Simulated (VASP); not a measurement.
# Cd3Ni (Pm-3m) in VASP: single point with PBEsol+D4

Aim: the single point of Cd3Ni with PBEsol+D4.

Everything below comes from runs of VASP 6.6.1. Logs are shortened: lines on timing, memory, paths and dates and some standing lists are left out, and cuts for length are marked.

### Step 1. The cell of the first run

The structure is cubic, space group Pm-3m (No. 221). The conventional cell has a = 4.180 Å, b = 4.180 Å, c = 4.180 Å, α = 90.00°, β = 90.00°, γ = 90.00°. Cd (site symmetry 4/mmm) has 8 Cd at 2.96 Å and 4 Ni at 2.96 Å within 3.9 Å. Within 3.9 Å of Ni (site symmetry m-3m) lie 12 Cd at 2.96 Å.

### Step 2. Single point, PBEsol+D4, collinear spin, ferromagnetic start

The input, INCAR:

```
PREC = Accurate
ENCUT = 600
EDIFF = 1E-6
ISMEAR = 0
SIGMA = 0.15
LREAL = F
LASPH = T
NELM = 200
ALGO = Normal
ISIF = 2
LWAVE = F
LCHARG = F
ISPIN = 2
MAGMOM = 0 0 0 1
LORBIT = 11
LMAXMIX = 4
GGA = PS
IVDW = 13
NBANDS = 35
GGA_COMPAT = F
```

The input, KPOINTS:

```
regular mesh
0
Gamma
  5 5 5
```

The input, POSCAR:

```
Cd3Ni
1.0
    4.1801070000      0.0000000000      0.0000000000
    0.0000000000      4.1801070000      0.0000000000
    0.0000000000      0.0000000000      4.1801070000
Cd Ni
3 1
Direct
    0.0000000000      0.5000000000      0.5000000000
    0.5000000000      0.0000000000      0.5000000000
    0.5000000000      0.5000000000      0.0000000000
    0.0000000000      0.0000000000      0.0000000000
```

Potentials or basis: VASP PAW PBE potentials, release 64 (Cd, Ni).

Started as:

```console
$ cat potpaw_PBE.64/Cd/POTCAR potpaw_PBE.64/Ni/POTCAR > POTCAR
$ mpirun -np 1 vasp_std > vasp.out
```

OUTCAR:

```text
PREC = Accurate
   ENCUT = 600
   EDIFF = 1E-6
   ISMEAR = 0
   LREAL = F
   LASPH = T
   NELM = 200
   ISIF = 2
   ISPIN = 2
   LORBIT = 11
   GGA = PS
   IVDW = 13

 ion  position               nearest neighbor table
   1  0.000  0.500  0.500-   2 2.96   3 2.96   4 2.96   3 2.96   4 2.96   2 2.96   4 2.96   4 2.96
                             2 2.96   3 2.96   3 2.96   2 2.96
   2  0.500  0.000  0.500-   1 2.96   3 2.96   4 2.96   3 2.96   4 2.96   1 2.96   3 2.96   3 2.96
                             1 2.96   4 2.96   4 2.96   1 2.96
   3  0.500  0.500  0.000-   1 2.96   2 2.96   4 2.96   1 2.96   2 2.96   2 2.96   4 2.96   2 2.96
                             1 2.96   4 2.96   1 2.96   4 2.96
   4  0.000  0.000  0.000-   1 2.96   2 2.96   3 2.96   1 2.96   2 2.96   1 2.96   3 2.96   1 2.96
                             2 2.96   3 2.96   2 2.96   3 2.96

  LATTYP: Found a simple cubic cell.
 ALAT       =     4.1801070000

  Lattice vectors:

 A1 = (   4.1801070000,   0.0000000000,   0.0000000000)
 A2 = (   0.0000000000,   4.1801070000,   0.0000000000)
 A3 = (   0.0000000000,   0.0000000000,   4.1801070000)

Analysis of symmetry for initial positions (statically):
=====================================================================
 Subroutine PRICEL returns:
 Original cell was already a primitive cell.

 Routine SETGRP: Setting up the symmetry group for a
 simple cubic supercell.

 Subroutine GETGRP returns: Found 48 space group operations
 (whereof 48 operations were pure point group operations)
 out of a pool of 48 trial point group operations.

The static configuration has the point symmetry O_h .

Analysis of symmetry for dynamics (positions and initial velocities):
=====================================================================
 Subroutine PRICEL returns:
 Original cell was already a primitive cell.

 Routine SETGRP: Setting up the symmetry group for a
 simple cubic supercell.

 Subroutine GETGRP returns: Found 48 space group operations
 (whereof 48 operations were pure point group operations)
 out of a pool of 48 trial point group operations.

The dynamic configuration has the point symmetry O_h .

Analysis of structural, dynamic, and magnetic symmetry:
=====================================================================
 Subroutine PRICEL returns:
 Original cell was already a primitive cell.

 Routine SETGRP: Setting up the symmetry group for a
 simple cubic supercell.

 Subroutine GETGRP returns: Found 48 space group operations
 (whereof 48 operations were pure point group operations)
 out of a pool of 48 trial point group operations.

The overall configuration has the point symmetry O_h .

 Subroutine INISYM returns: Found 48 space group operations
 (whereof 48 operations are pure point group operations),
 and found     1 'primitive' translations

----------------------------------------------------------------------------------------

                                     Primitive cell

  volume of cell :      73.0402

  direct lattice vectors                    reciprocal lattice vectors
     4.180107000  0.000000000  0.000000000     0.239228326  0.000000000  0.000000000
     0.000000000  4.180107000  0.000000000     0.000000000  0.239228326  0.000000000
     0.000000000  0.000000000  4.180107000     0.000000000  0.000000000  0.239228326

  length of vectors
     4.180107000  4.180107000  4.180107000     0.239228326  0.239228326  0.239228326

  position of ions in fractional coordinates (direct lattice)
     0.000000000  0.500000000  0.500000000
     0.500000000  0.000000000  0.500000000
     0.500000000  0.500000000  0.000000000
     0.000000000  0.000000000  0.000000000

  ion indices of the primitive-cell ions
   primitive index   ion index
                 1           1
                 2           2
                 3           3
                 4           4

----------------------------------------------------------------------------------------

 KPOINTS: regular mesh

Automatic generation of k-mesh.
 Grid dimensions read from file:
 generate k-points for:    5    5    5

 Generating k-lattice:

  Cartesian coordinates                     Fractional coordinates (reciprocal lattice)
     0.047845665  0.000000000  0.000000000     0.200000000  0.000000000  0.000000000
     0.000000000  0.047845665  0.000000000     0.000000000  0.200000000  0.000000000
     0.000000000  0.000000000  0.047845665     0.000000000  0.000000000  0.200000000

  Length of vectors
     0.047845665  0.047845665  0.047845665

  Shift w.r.t. Gamma in fractional coordinates (k-lattice)
     0.000000000  0.000000000  0.000000000

 Subroutine IBZKPT returns following result:
 ===========================================

 Found     10 irreducible k-points:

 Following reciprocal coordinates:
            Coordinates               Weight
  0.000000  0.000000  0.000000      1.000000
  0.200000  0.000000  0.000000      6.000000
  0.400000  0.000000  0.000000      6.000000
  0.200000  0.200000  0.000000     12.000000
  0.400000  0.200000  0.000000     24.000000
  0.400000  0.400000  0.000000     12.000000
  0.200000  0.200000  0.200000      8.000000
  0.400000  0.200000  0.200000     24.000000
  0.400000  0.400000  0.200000     24.000000
  0.400000  0.400000  0.400000      8.000000
   k-points           NKPTS =     10   k-points in BZ     NKDIM =     10   number of bands    NBANDS=     35
   number of dos      NEDOS =    301   number of ions     NIONS =      4
   total plane-waves  NPLWV =  46656
   dimension x,y,z NGX =    36 NGY =   36 NGZ =   36
   dimension x,y,z NGXF=    72 NGYF=   72 NGZF=   72
   ions per type =               3   1
   NGX,Y,Z   is equivalent  to a cutoff of  14.32, 14.32, 14.32 a.u.
   NGXF,Y,Z  is equivalent  to a cutoff of  28.63, 28.63, 28.63 a.u.
 SYSTEM =  unknown system
   PREC   = accura    normal or accurate (medium, high low for compatibility)
   ISTART =      0    job   : 0-new  1-cont  2-samecut
   ICHARG =      2    charge: 1-file 2-atom 10-const
   ISPIN  =      2    spin polarized calculation?
   LNONCOLLINEAR =      F non collinear calculations
   LSORBIT =      F    spin-orbit coupling
   LASPH  =      T    aspherical Exc in radial PAW
   ENCUT  =  600.0 eV  44.10 Ry    6.64 a.u.   8.35  8.35  8.35*2*pi/ulx,y,z
   NELM   =    200;   NELMIN=  2; NELMDL= -5     # of ELM steps
   EDIFF  = 0.1E-05   stopping-criterion for ELM
   LREAL  =      F    real-space projection
   EDIFFG = 0.1E-04   stopping-criterion for IOM
   NSW    =      0    number of steps for IOM
   IBRION =     -1    ionic relax: 0-MD 1-quasi-New 2-CG
   NFREE  =      0    steps in history (QN), initial steepest desc. (CG)
   ISIF   =      2    stress and relaxation
   ISYM   =      2    0-nonsym 1-usesym 2-fastsym
   POTIM  = 0.5000    time-step for ionic-motion
   TEBEG  =    0.0;   TEEND  =   0.0 temperature during run
   PSTRESS=    0.0 pullay stress
   NELECT =      46.0000    total number of electrons
   NUPDOWN=      -1.0000    fix difference up-down
   EMIN   =  10.00;   EMAX   =-10.00  energy-range for DOS
   EFERMI =   0.00;   METHOD = LEGACY
   ISMEAR =     0;   SIGMA  =   0.15  broadening in eV -4-tet -1-fermi 0-gaus
   EFERMI_NEDOS =   21; number of points for ismear=-14 and -15
   IALGO  =     38    algorithm
   IMIX   =      4    mixing-type and parameters
     AMIX     =   0.40;   BMIX     =  1.00
     AMIX_MAG =   1.60;   BMIX_MAG =  1.00
  volume/ion in A,a.u.               =      18.26       123.22
  Fermi-wavevector in a.u.,A,eV,Ry     =   1.403266  2.651788 26.791992  1.969156
  Thomas-Fermi vector in A             =   2.525945
   LORBIT       =     11    0 simple, 1 ext, 2 COOP (PROOUT), +10 PAW based schemes
   GGA     = PS    functional components
   LHFCALC =     F    Hartree Fock is set to
   AEXX    =    0.0000 exact exchange contribution
   IVDW    =    13    specifies the selected vdW correction
   LEPSILON=     F    determine dielectric tensor
   LRPA    =     F    only Hartree local field effects (RPA)
 spin polarized calculation
 Gauss-broadening in eV      SIGMA  =   0.15
  energy-cutoff  :      600.00
  volume of cell :       73.04
 maximum number of plane-waves:      2469
 NGX is ok and might be reduce to    36
   NGX = 17   NGY = 17   NGZ = 17

 number of electron      46.0000002 magnetization      -0.0017249

 number of electron      46.0000002 magnetization       0.0005074

 Free energy of the ion-electron system (eV)
  ---------------------------------------------------
  ext. energy  EPLUGINS =         0.00000000
  ---------------------------------------------------
  free energy    TOTEN  =        -9.41699346 eV

  energy without entropy =       -9.40056499  energy(sigma->0) =       -9.40877922

 E-fermi :   3.7992     XC(G=0): -11.7734

 val. band max:        3.5356727838   @ k =   0.4000   0.4000   0.0000
 cond. band min:       3.8593995465   @ k =   0.4000   0.2000   0.0000
 fundamental gap:      0.3237267627
 Fermi energy:         3.7992201444

 spin component 1

 k-point     1 :       0.0000    0.0000    0.0000
  band No.  band energies     occupation
      1      -6.4078      1.00000
      2      -6.0489      1.00000
      3      -6.0489      1.00000
      4      -6.0489      1.00000
      5      -5.6490      1.00000
      6      -5.6490      1.00000
[... 27 lines left out ...]
     34      16.8963      0.00000
     35      16.8963      0.00000

 k-point     2 :       0.2000    0.0000    0.0000
  band No.  band energies     occupation
      1      -6.2540      1.00000
      2      -6.0100      1.00000
      3      -5.9199      1.00000
      4      -5.9199      1.00000
      5      -5.6152      1.00000
      6      -5.5175      1.00000
[... 27 lines left out ...]
     34      17.0146      0.00000
     35      17.4809      0.00000
[... 264 lines left out ...]
     34      15.8060      0.00000
     35      16.5453      0.00000

 k-point    10 :       0.4000    0.4000    0.4000
  band No.  band energies     occupation
      1      -5.9487      1.00000
      2      -5.8316      1.00000
      3      -5.8241      1.00000
      4      -5.8241      1.00000
      5      -5.3956      1.00000
      6      -5.3956      1.00000
[... 27 lines left out ...]
     34      17.8413      0.00000
     35      18.1641      0.00000
 Fermi energy:         3.7992201444

 spin component 2

 k-point     1 :       0.0000    0.0000    0.0000
  band No.  band energies     occupation
      1      -6.4078      1.00000
      2      -6.0490      1.00000
      3      -6.0490      1.00000
      4      -6.0490      1.00000
      5      -5.6490      1.00000
      6      -5.6490      1.00000
[... 27 lines left out ...]
     34      16.8962      0.00000
     35      16.8962      0.00000

 k-point     2 :       0.2000    0.0000    0.0000
  band No.  band energies     occupation
      1      -6.2540      1.00000
      2      -6.0100      1.00000
      3      -5.9200      1.00000
      4      -5.9200      1.00000
      5      -5.6152      1.00000
      6      -5.5176      1.00000
[... 27 lines left out ...]
     34      17.0145      0.00000
     35      17.4808      0.00000
[... 264 lines left out ...]
     34      15.8059      0.00000
     35      16.5453      0.00000

 k-point    10 :       0.4000    0.4000    0.4000
  band No.  band energies     occupation
      1      -5.9487      1.00000
      2      -5.8316      1.00000
      3      -5.8241      1.00000
      4      -5.8241      1.00000
      5      -5.3956      1.00000
      6      -5.3956      1.00000
[... 27 lines left out ...]
     34      17.8413      0.00000
     35      18.1778      0.00000

------------------------ aborting loop because EDIFF is reached ----------------------------------------

  DFT-D4 for vdW energy calculation

  Edisp (eV):   -0.99180

  FORCE on cell =-STRESS in cart. coord.  units (eV):
  Direction    XX          YY          ZZ          XY          YZ          ZX
  --------------------------------------------------------------------------------------
  -------------------------------------------------------------------------------------
  Total      -3.03431    -3.03431    -3.03431     0.00000     0.00000     0.00000
  in kB     -66.55917   -66.55917   -66.55917     0.00000     0.00000     0.00000
  external pressure =      -66.56 kB  Pullay stress =        0.00 kB

 VOLUME and BASIS-vectors are now :
 -----------------------------------------------------------------------------
  energy-cutoff  :      600.00
  volume of cell :       73.04
      direct lattice vectors                 reciprocal lattice vectors
     4.180107000  0.000000000  0.000000000     0.239228326  0.000000000  0.000000000
     0.000000000  4.180107000  0.000000000     0.000000000  0.239228326  0.000000000
     0.000000000  0.000000000  4.180107000     0.000000000  0.000000000  0.239228326

 POSITION                                       TOTAL-FORCE (eV/Angst)
 -----------------------------------------------------------------------------------
      0.00000      2.09005      2.09005         0.000000      0.000000      0.000000
      2.09005      0.00000      2.09005         0.000000      0.000000      0.000000
      2.09005      2.09005      0.00000         0.000000      0.000000      0.000000
      0.00000      0.00000      0.00000         0.000000      0.000000      0.000000
 -----------------------------------------------------------------------------------
    total drift:                                0.000000      0.000000      0.000000

  FREE ENERGIE OF THE ION-ELECTRON SYSTEM (eV)
  ---------------------------------------------------
  free  energy   TOTEN  =       -10.4087900812 eV

  energy  without entropy=      -10.3923616066  energy(sigma->0) =      -10.40057584

 total charge

# of ion       s       p       d       tot
------------------------------------------
    1        0.508   0.360   9.479  10.347
    2        0.508   0.360   9.479  10.347
    3        0.508   0.360   9.479  10.347
    4        0.342   0.245   8.425   9.012
--------------------------------------------------
tot          1.866   1.324  36.862  40.052

 magnetization (x)

# of ion       s       p       d       tot
------------------------------------------
    1       -0.000  -0.000   0.000  -0.000
    2       -0.000  -0.000   0.000  -0.000
    3       -0.000  -0.000   0.000  -0.000
    4        0.000   0.000   0.000   0.000
--------------------------------------------------
tot         -0.000  -0.000   0.000   0.000
```

It took 60 s on 1 thread of Intel Xeon (Emerald Rapids), shared host; peak memory 0.26 GiB.

Results:

```yaml
Free_energy: -10.4088 eV
Pressure: -6.7 GPa
Band_gap_on_the_k_mesh: zero (filled and empty bands overlap)
Net_moment: 0.00 μB per cell
Valence_electrons_inside_the_program's_atomic_spheres: Cd 10.35; Ni 9.01
Dispersion_energy_per_atom: -0.248 eV
```

Levels at points of the mesh, in eV from the Fermi level:
Spin up:
```
           k point  band 21  band 22  band 23  band 24  band 25  band 26
(0.00, 0.00, 0.00)    -0.98    -0.33    -0.33    -0.33     3.17     3.17
```
Spin down:
```tsv
k point	band 19	band 20	band 21	band 22	band 23	band 24	band 25	band 26	band 27	band 28
(0.00, 0.00, 0.00)	-0.98	-0.98	-0.98	-0.33	-0.33	-0.33	3.17	3.17	3.49	8.33
```

Caveat: the cell stands under tension; the moments typed at the start vanished in this run; the PAW data sets were made with another functional, which shifts forces and pressure a little.

The gap in the log of VASP goes by the Fermi energy; the results here count the filled bands.